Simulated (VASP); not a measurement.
Write the native input for VASP 6.6.1 that does the following.

* Task: single point
* Functional: RPBE
* Potentials or basis: VASP PAW PBE potentials, release 64 (Mo_sv, Pt)
* Cutoff: 520 eV
* k mesh: 4 × 7 × 4
* Occupations: methfessel-paxton, width 0.1 eV
* Spin: no spin polarisation
* Dipole correction: no
* Further INCAR settings: ALGO = Fast; EDIFF = 1e-07; NBANDS = 32

The structure of MoPt lies in POSCAR:

```
MoPt
1.0
    4.4766000000      0.0000000000      0.0000000000
    0.0000000000      2.7337000000      0.0000000000
    0.0000000000      0.0000000000      4.9584000000
Mo Pt
2 2
Direct
    0.2500000000      0.0000000000      0.1618000000
    0.7500000000      0.0000000000      0.8382000000
    0.2500000000      0.5000000000      0.6627000000
    0.7500000000      0.5000000000      0.3373000000
```

The cell comes from a database or a generator and needn't be the stable form of this composition.

One way to write it, as run:

INCAR

```
PREC = Accurate ; ENCUT = 520
EDIFF = 1E-7 ; ISMEAR = 1
SIGMA = 0.1 ; LREAL = False
LASPH = True ; NELM = 100
ALGO = Fast ; ISIF = 2
LWAVE = False ; LCHARG = True
GGA = RP ; LELF = True
LVHAR = True ; NBANDS = 32
```

KPOINTS

```
regular mesh
0
Gamma
  4 7 4
```

Potentials or basis: VASP PAW PBE potentials, release 64 (Mo_sv, Pt).

Launch:

```console
$ cat potpaw_PBE.64/Mo_sv/POTCAR potpaw_PBE.64/Pt/POTCAR > POTCAR
$ mpirun -np 1 vasp_std > vasp.out
```

It gave:

```json
{"Pressure": "7.7 GPa", "Largest force": "0.089 eV/Å", "Band gap on the k mesh": "none (metal or under the smearing width)"}
```

Caveat: the PAW data sets were made with another functional, which shifts forces and pressure a little.

Run time: 47 s on 1 thread of Intel(R) Xeon(R) Platinum 8488C (Sapphire Rapids) (shared host), peak memory 0.2 GiB.
